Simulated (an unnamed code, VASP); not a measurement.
## Cross-check of LiIn (Fd-3m) between VASP and the unnamed code

Aim: how closely do two programs agree when they are given the same cell, functional and k mesh? The cell is taken from a series of runs on this material, whose earlier steps may have relaxed, scaled, displaced or heated it; both programs get it as it stands.

Calculated with the unnamed code; plane waves, with VASP 6.6.1 beside it; HSE06.

## (1) Starting point

It takes space group Fd-3m (No. 227, cubic). Conventional cell: a = 6.782 Å, b = 6.782 Å, c = 6.782 Å, α = 90.00°, β = 90.00°, γ = 90.00°. Nearest to Li lie 4 Li at 2.94 Å and 4 In at 2.94 Å. In has 4 Li at 2.94 Å and 4 In at 2.94 Å nearest. Farther neighbours are not listed.

## (2) the unnamed code: single point, HSE06

The unnamed code runs on its PAW soft_1 files.

A single point takes one fixed geometry, so differences don't come from the geometry; what else differs is listed under the comparison.

Input file input.yaml:

```yaml
crystal:
  lattice:
    - [0.0, 3.3908954021, 3.3908954021]
    - [3.3908954021, 0.0, 3.3908954021]
    - [3.3908954021, 3.3908954021, 0.0]
  atoms:
    - { symbol: Li, position: [0.5, 0.5, 0.5] }
    - { symbol: Li, position: [0.75, 0.75, 0.75] }
    - { symbol: In, position: [0.0, 0.0, 0.0] }
    - { symbol: In, position: [0.25, 0.25, 0.25] }
basis:
  ecutwfc: 420
  xc_grid: 2
hamiltonian:
  xc: hse06
  pseudopotentials: { kind: paw, paw: { folder: soft_1 } }
kpoints:
  mp_grid: { grid: [6, 6, 6] }
scf:
  occupations: { method: fermi_dirac, width: 0.05 }
  max_iter: 150
output:
  forces: true
  stress: true
checkpoint:
  write: "../hse06.run"
  compress: false
  write_wavefunctions: false
  write_every: 100000
```

The run is started by

```sh
> dft run input.yaml --threads 8 --pin off --max-ram 15073MiB --backend cpu --events-out ev --progress --plain --runs-dir out
```

Numbers of over 12 decimals in the logs are rounded to 6 here.

Log:

```text
Warning: output.stress: scf.convergence.dr2_threshold = 1e-7 eV (the SCF's general default) is looser than the 4e-10 eV advised for a printed stress (1e-10 eV for each atom of the cell: 4). What an SCF threshold leaves in a stress goes as its square root, and in the free energy as the threshold itself, and one threshold admits the most on a small cell: [figures from the program's tests cut] Set scf.convergence.dr2_threshold to 4e-10 eV or tighter. The threshold is an SCF's pass mark: one that does not reach it within its budget of iterations ends unconverged, or closes short of it on a stop that the run arms, and scf.convergence.dr2_threshold's page says what that costs each kind of run
Warning: output.stress: scf.exx.energy_threshold = 1e-6 eV is looser than the 4e-8 eV advised for a stress under a hybrid functional (1e-8 eV for each atom of the cell: 4). Every SCF of the exchange loop can meet its threshold on dr2 while the loop round them stops early: no threshold on dr2 bounds what that leaves in the stress. Set scf.exx.energy_threshold to 4e-8 eV or tighter. The threshold is the loop's pass mark: a loop that does not reach it within its budget of cycles ends unconverged, and scf.exx.energy_threshold's page has the law
Engine: dft, aarch64-unknown-linux-gnu
Pseudopotentials: kind: paw
Pseudopotential: Li, paw, valence charge 3, recommended cutoff 420 eV (normal), soft_1/Li.paw
Pseudopotential: In, paw, valence charge 13, recommended cutoff 420 eV (normal), soft_1/In.paw
Functional definition: HSE06
  parameter a = 0.25
  parameter omega = 0.11/bohr
  exchange = pbe_x - a*pbe_x_sr(omega) + a*exact_x_sr(omega)
  correlation = pbe_c
Crystal: 4 atoms, lattice volume = 77.978 Å³
Basis set: ecut = 420 eV, 1471 PW (Γ), exchange–correlation on 72×72×72 points (8 copies of the dense FFT grid, shifted against one another)
Bands: 20, of which v1, the nominal top of the filled ones, is band 16 counted from 1 (15 counted from 0)
Symmetry: 48 space group operations
Space group: Fd-3m (ITA 227), of the structure as read, at distance tolerance 4.3e-5 Å
k-points: 16 of 216
Non-local potential: Li, projectors of the file, l = 0: 3, l = 1: 2, l = 2: 1
Non-local potential: In, projectors of the file, l = 0: 2, l = 1: 2, l = 2: 2, l = 3: 1
PAW form: soft (Blöchl's): semilocal exchange-correlation on the pseudo side does not see the compensation charge
PAW frozen core: In, regenerated for the run's functional, and the local potential with it (the file was generated under x = pbe(κ = 0.804, μ = 0.219515), c = pbe(β = 0.066725))
PAW one-centre angular grid: Li, 110 points (default); XC on 160 Gauss nodes
PAW one-centre angular grid: In, 590 points (default); XC on 64 Gauss nodes
Initial density: superposition of atomic densities (chi_scale 0.1, normalization cell, long waves kept (reshape's long-wave potential 0.00 eV rms))
Initial wavefunctions: pseudopotential atomic-orbital guess
Functional: x = pbe(κ = 0.804, μ = 0.219515), c = pbe(β = 0.066725), warm-up for x = pbe(κ = 0.804, μ = 0.219515) + 0.25 (exact − pbe) at short range (hse, ω = 0.207870 Å⁻¹), c = pbe(β = 0.066725); HSE06 as pw.x's `hse` composes it (authors' and Libxc's form: `xc: wpbeh`)
SCF iter   1: F=—  HF=-11606.460996 eV  |F-HF|=—  |Δ(HF+E_count)|=         —  Δρ=2.60e-2  dr2=8.41e-1  ethr=1.00e-1  ⟨swp⟩=5.7  Hψ=940  notcnv=0
preconditioner: auto → Kerker (q_TF=auto, 2.352 Å⁻¹)  [metal: Δε(μ)=0.030 eV  Ē_g=13.479 eV  σ=0.050 eV  W_gap=0.15  n_scr=14 (ndim 8)  ℏωp=22.3 eV  f_vac=0.000  D(μ)=2.39/eV (n_scr^D=14)]
SCF iter   2: F=—  HF=-11606.247358 eV  |F-HF|=—  |Δ(HF+E_count)|=   2.14e-1  Δρ=1.71e-2  dr2=2.54e-1  ethr=2.63e-3  ⟨swp⟩=4.7  Hψ=918  notcnv=0  defer=5
iter 3 solved again at ethr=7.14e-5 eV; its pass at ethr=7.93e-4 eV (dr2=2.29e-2 eV) is discarded
SCF iter   3: F=—  HF=-11606.207975 eV  |F-HF|=—  |Δ(HF+E_count)|=   3.94e-2  Δρ=5.01e-3  dr2=2.27e-2  ethr=7.14e-5  ⟨swp⟩=3.2  Hψ=1505  notcnv=0  defer=2
SCF iter   4: F=—  HF=-11606.204849 eV  |F-HF|=—  |Δ(HF+E_count)|=   3.13e-3  Δρ=9.14e-4  dr2=5.21e-4  ethr=7.10e-5  ⟨swp⟩=4.8  Hψ=843  notcnv=0  defer=4
SCF iter   5: F=—  HF=-11606.205336 eV  |F-HF|=—  |Δ(HF+E_count)|=   4.87e-4  Δρ=2.33e-4  dr2=6.22e-5  ethr=1.63e-6  ⟨swp⟩=4.0  Hψ=905  notcnv=0  defer=1
SCF iter   6: F=—  HF=-11606.205315 eV  |F-HF|=—  |Δ(HF+E_count)|=   2.02e-5  Δρ=6.52e-5  dr2=4.95e-6  ethr=1.94e-7  ⟨swp⟩=3.2  Hψ=649  notcnv=0  defer=1
SCF iter   7: F=—  HF=-11606.205315 eV  |F-HF|=—  |Δ(HF+E_count)|=   3.13e-7  Δρ=3.83e-5  dr2=5.97e-7  ethr=1.55e-8  ⟨swp⟩=4.2  Hψ=774  notcnv=0  defer=1
SCF iter   8: F=—  HF=-11606.205315 eV  |F-HF|=—  |Δ(HF+E_count)|=   1.44e-7  Δρ=8.48e-6  dr2=1.51e-7  ethr=1.87e-9  ⟨swp⟩=4.1  Hψ=751  notcnv=0  defer=1
SCF iter   9: F=—  HF=-11606.205315 eV  |F-HF|=—  |Δ(HF+E_count)|=   5.08e-8  Δρ=2.80e-6  dr2=1.07e-8  ethr=4.73e-10  ⟨swp⟩=3.3  Hψ=653  notcnv=0  defer=1
[...]
SCF 1 converged in 10 iterations: F = -11606.205315 eV  dr2 = 1.57e-10
  greatest PAW one-centre occupation: 1.000 electrons in one spin orbital (limit 2), on the Li atom at site 1 (counted from 0), in its partial waves of l = 0
Initial density: handed on by an earlier stage of this run
Initial wavefunctions: those handed on with the density
Functional: x = pbe(κ = 0.804, μ = 0.219515) + 0.25 (exact − pbe) at short range (hse, ω = 0.207870 Å⁻¹), c = pbe(β = 0.066725); HSE06 as pw.x's `hse` composes it (authors' and Libxc's form: `xc: wpbeh`)
Exchange kernel: α = 0.2500, screened, ω = 0.2079 Å⁻¹, Wigner–Seitz truncation, v(0) = 1046.9193 eV·Å³, q-mesh 6×6×6, nearest image of the exchange supercell L = 28.77 Å, pair-density grid 20×20×20, without the augmentation charges, whose exchange is taken in its separable form by FFT convolution over the k-point mesh (sized by the pseudopotential files, 27×27×27 at the most), smooth part of the exact exchange by density-matrix convolution
Frozen-core exchange: fock
iter 1 solved again at ethr=4.40e-5 eV; its pass at ethr=1.00e-1 eV (dr2=1.41e-2 eV) is discarded
SCF iter   1: F=—  HF=-11614.312629 eV  |F-HF|=—  |Δ(HF+E_count)|=         —  Δρ=4.69e-3  dr2=1.42e-2  ethr=4.40e-5  ⟨swp⟩=5.3  Hψ=1770  notcnv=0
preconditioner: auto → none  [insulator: Δε(μ)=0.195 eV  Ē_g=16.380 eV  σ=0.050 eV  W_gap=0.59  n_scr=14 (ndim 8)  ℏωp=22.3 eV  f_vac=0.000  D(μ)=0.57/eV (n_scr^D=0)]
SCF iter   2: F=—  HF=-11614.307979 eV  |F-HF|=—  |Δ(HF+E_count)|=   4.65e-3  Δρ=1.12e-3  dr2=1.49e-3  ethr=4.02e-5  ⟨swp⟩=3.4  Hψ=889  notcnv=0
SCF iter   3: F=—  HF=-11614.316641 eV  |F-HF|=—  |Δ(HF+E_count)|=   8.66e-3  Δρ=1.07e-3  dr2=4.74e-4  ethr=1.57e-6  ⟨swp⟩=5.1  Hψ=1000  notcnv=0
SCF iter   4: F=—  HF=-11614.316622 eV  |F-HF|=—  |Δ(HF+E_count)|=   1.81e-5  Δρ=3.47e-4  dr2=6.88e-5  ethr=1.38e-6  ⟨swp⟩=2.0  Hψ=581  notcnv=0
SCF iter   5: F=-11614.316799 eV  HF=-11614.316799 eV  |F-HF|=1.96e-7  |Δ(HF+E_count)|=   1.77e-4  Δρ=8.69e-5  dr2=4.52e-6  ethr=1.46e-7  ⟨swp⟩=5.1  Hψ=737  notcnv=0  defer=1
SCF 2 stopped early in 5 iterations: F = -11614.316799 eV  dr2 = 4.52e-6
  greatest PAW one-centre occupation: 0.999 electrons in one spin orbital (limit 2), on the Li atom at site 1 (counted from 0), in its partial waves of l = 0
hybrid outer 1: dexx = +9.749e-3 eV, tail = 1.88e-5 eV
Exchange kernel: α = 0.2500, screened, ω = 0.2079 Å⁻¹, Wigner–Seitz truncation, v(0) = 1046.9193 eV·Å³, q-mesh 6×6×6, nearest image of the exchange supercell L = 28.77 Å, pair-density grid 20×20×20, without the augmentation charges, whose exchange is taken in its separable form by FFT convolution over the k-point mesh (sized by the pseudopotential files, 27×27×27 at the most), smooth part of the exact exchange by density-matrix convolution
Frozen-core exchange: fock
SCF iter   1: F=—  HF=-11614.316644 eV  |F-HF|=—  |Δ(HF+E_count)|=         —  Δρ=2.87e-5  dr2=8.63e-7  ethr=2.94e-7  ⟨swp⟩=7.4  Hψ=874  notcnv=0
preconditioner: auto → none  [insulator: Δε(μ)=0.228 eV  Ē_g=16.289 eV  σ=0.050 eV  W_gap=0.62  n_scr=14 (ndim 8)  ℏωp=22.3 eV  f_vac=0.000  D(μ)=0.51/eV (n_scr^D=0)]
SCF iter   2: F=—  HF=-11614.316645 eV  |F-HF|=—  |Δ(HF+E_count)|=   2.03e-7  Δρ=1.04e-5  dr2=1.11e-7  ethr=1.93e-9  ⟨swp⟩=4.2  Hψ=1036  notcnv=0
SCF iter   3: F=—  HF=-11614.316645 eV  |F-HF|=—  |Δ(HF+E_count)|=   2.70e-7  Δρ=7.03e-6  dr2=5.29e-8  ethr=2.19e-10  ⟨swp⟩=4.9  Hψ=963  notcnv=0  defer=3
SCF iter   4: F=-11614.316645 eV  HF=-11614.316645 eV  |F-HF|=4.78e-9  |Δ(HF+E_count)|=   1.73e-8  Δρ=2.74e-6  dr2=6.57e-9  ethr=1.56e-10  ⟨swp⟩=3.1  Hψ=630  notcnv=0  defer=1
SCF 3 converged in 4 iterations: F = -11614.316645 eV  dr2 = 6.57e-9
  Residual-converged pass: ⟨swp⟩=3.2  Hψ=769  notcnv=0  max |occ|·‖R‖ = 2.3e-6 eV (tolerance 2.4e-6 eV)  dr2=6.25e-9  dr2_onsite=1.88e-9  max |Δocc| = 2.3e-11
hybrid outer 2: dexx = +3.339e-7 eV, tail = 1.95e-8 eV, Δε = 2.29e-3 eV (about 1.12e-4 eV left of the loop's levels)
hybrid SCF converged: 2 outer / 9 inner (+10 warm-up), last move |dexx| = 3.34e-7 eV, tail = 1.95e-8 eV
Stability not checked: this state was not tested for a lower state beside it, because the functional holds exact exchange (a hybrid, or Hartree-Fock), whose exchange loop this test does not read (fock_operator; see scf.lower_state_search)
Free energy (F): -11614.316645 eV
Frozen-core exchange: fock
Harris-Foulkes:  -11614.316645 eV  (|F-HF|=4.78e-9)
Internal energy: -11614.311814 eV  (E = F + TS)
E sigma→0 (E₀):  -11614.314229 eV
Entropy (-TS):   -0.004831 eV (-1.208 meV/atom)
Fermi energy:    8.627685 eV
--- Per-component energies (eV) ---
  E_band       = -310.998235
  E_kinetic    = 471.857397
  E_local      = -2600.339218  (includes V_loc(G=0)·N_el)
  E_nonlocal   = 610.398097
  E_hartree    = 1032.521935
  E_xc         = -244.214831
  E_vxc        = -163.417585  (∫ρ·V_xc dr)
  E_exx        = -86.910999  (= α·E_x^exact, valence–valence)
  E_paw        = -8449.449271  (= ΣΔE_a)
  E_vpaw       = -520.720404  (= ΣTr[D̂ρ^β])
  E_aug_tail   = 0.000854  (compensation charges beyond the density's cutoff)
  E_ewald      = -2349.198231
  E_core_change = 1.022455  (= ΣΔE_core)
  E_smearing   = -0.004831  (= −TS)
  E_closure    = -0.000002  (closes the sum)
  Σ components = -11614.316645   (vs F -11614.316645, Δ=-1.82e-12)
--- Forces (eV/Å), atoms counted from 1 ---
  atom   1  Li     0.00000000     0.00000000    -0.00000000
  atom   2  Li     0.00000000     0.00000000    -0.00000000
  atom   3  In     0.00000000    -0.00000000    -0.00000000
  atom   4  In     0.00000000    -0.00000000    -0.00000000
  max |Σ_I F_I| component: 4.63e-17 eV/Å
--- Stress (GPa, compression-positive) ---
        0.487338       0.000000       0.000000
        0.000000       0.487338      -0.000000
        0.000000      -0.000000       0.487338
  P = ⅓ Tr σ = 0.4873 GPa (4.873 kbar)
--- Band table (eV; the first three rows and the last of 16) ---
  k-point 0: bands = [... 12 lower, -1.9372, 9.2068, 9.2068, 9.2068, 9.7500, 9.7667, 9.7667]
  k-point 1: bands = [... 12 lower, -1.6576, 6.2437, 8.3643, 8.3643, 9.4551, 10.6637, 10.6637]
  k-point 2: bands = [... 12 lower, -0.8647, 3.5848, 7.7642, 7.7642, 9.0532, 10.0808, 10.0808]
  k-point 15: bands = [... 12 lower, 1.5124, 1.5124, 4.8530, 4.8530, 10.0276, 10.0276, 13.2689]
  guard bands above this table: 1 of the run's 20 bands, where the rule asks 2: the bands that hold charge and the lowest empty level above them stay in the table. The solve was not asked for them (output.publish_guard_bands: true or output.eigenvalues: true publishes all)
```

It took 9.1 s on 8 threads of Arm Neoverse V2, shared host; peak memory 2 GiB.

The column dr2 measures how far the density is from self-consistency, as an energy; F and HF (Harris–Foulkes) agree once it is small.

The run ends at a pressure of 0.49 GPa.

(Continued in part 2 of 2.)

[Lines on the potential files, build, host, timing and source positions are cut from VASP's logs without a mark.]

[Logs are printed without paths, hosts, clocks, repeated set-up lines and the standing remarks that a program may print on its own settings, such as how far it seeks lower states.]

[Hosts, paths, dates, database ids (printed as entryN), source tags and the programs' standing remarks are cut or masked in the printed files.]

[VASP runs that did not converge can be left out without a line of their own.]
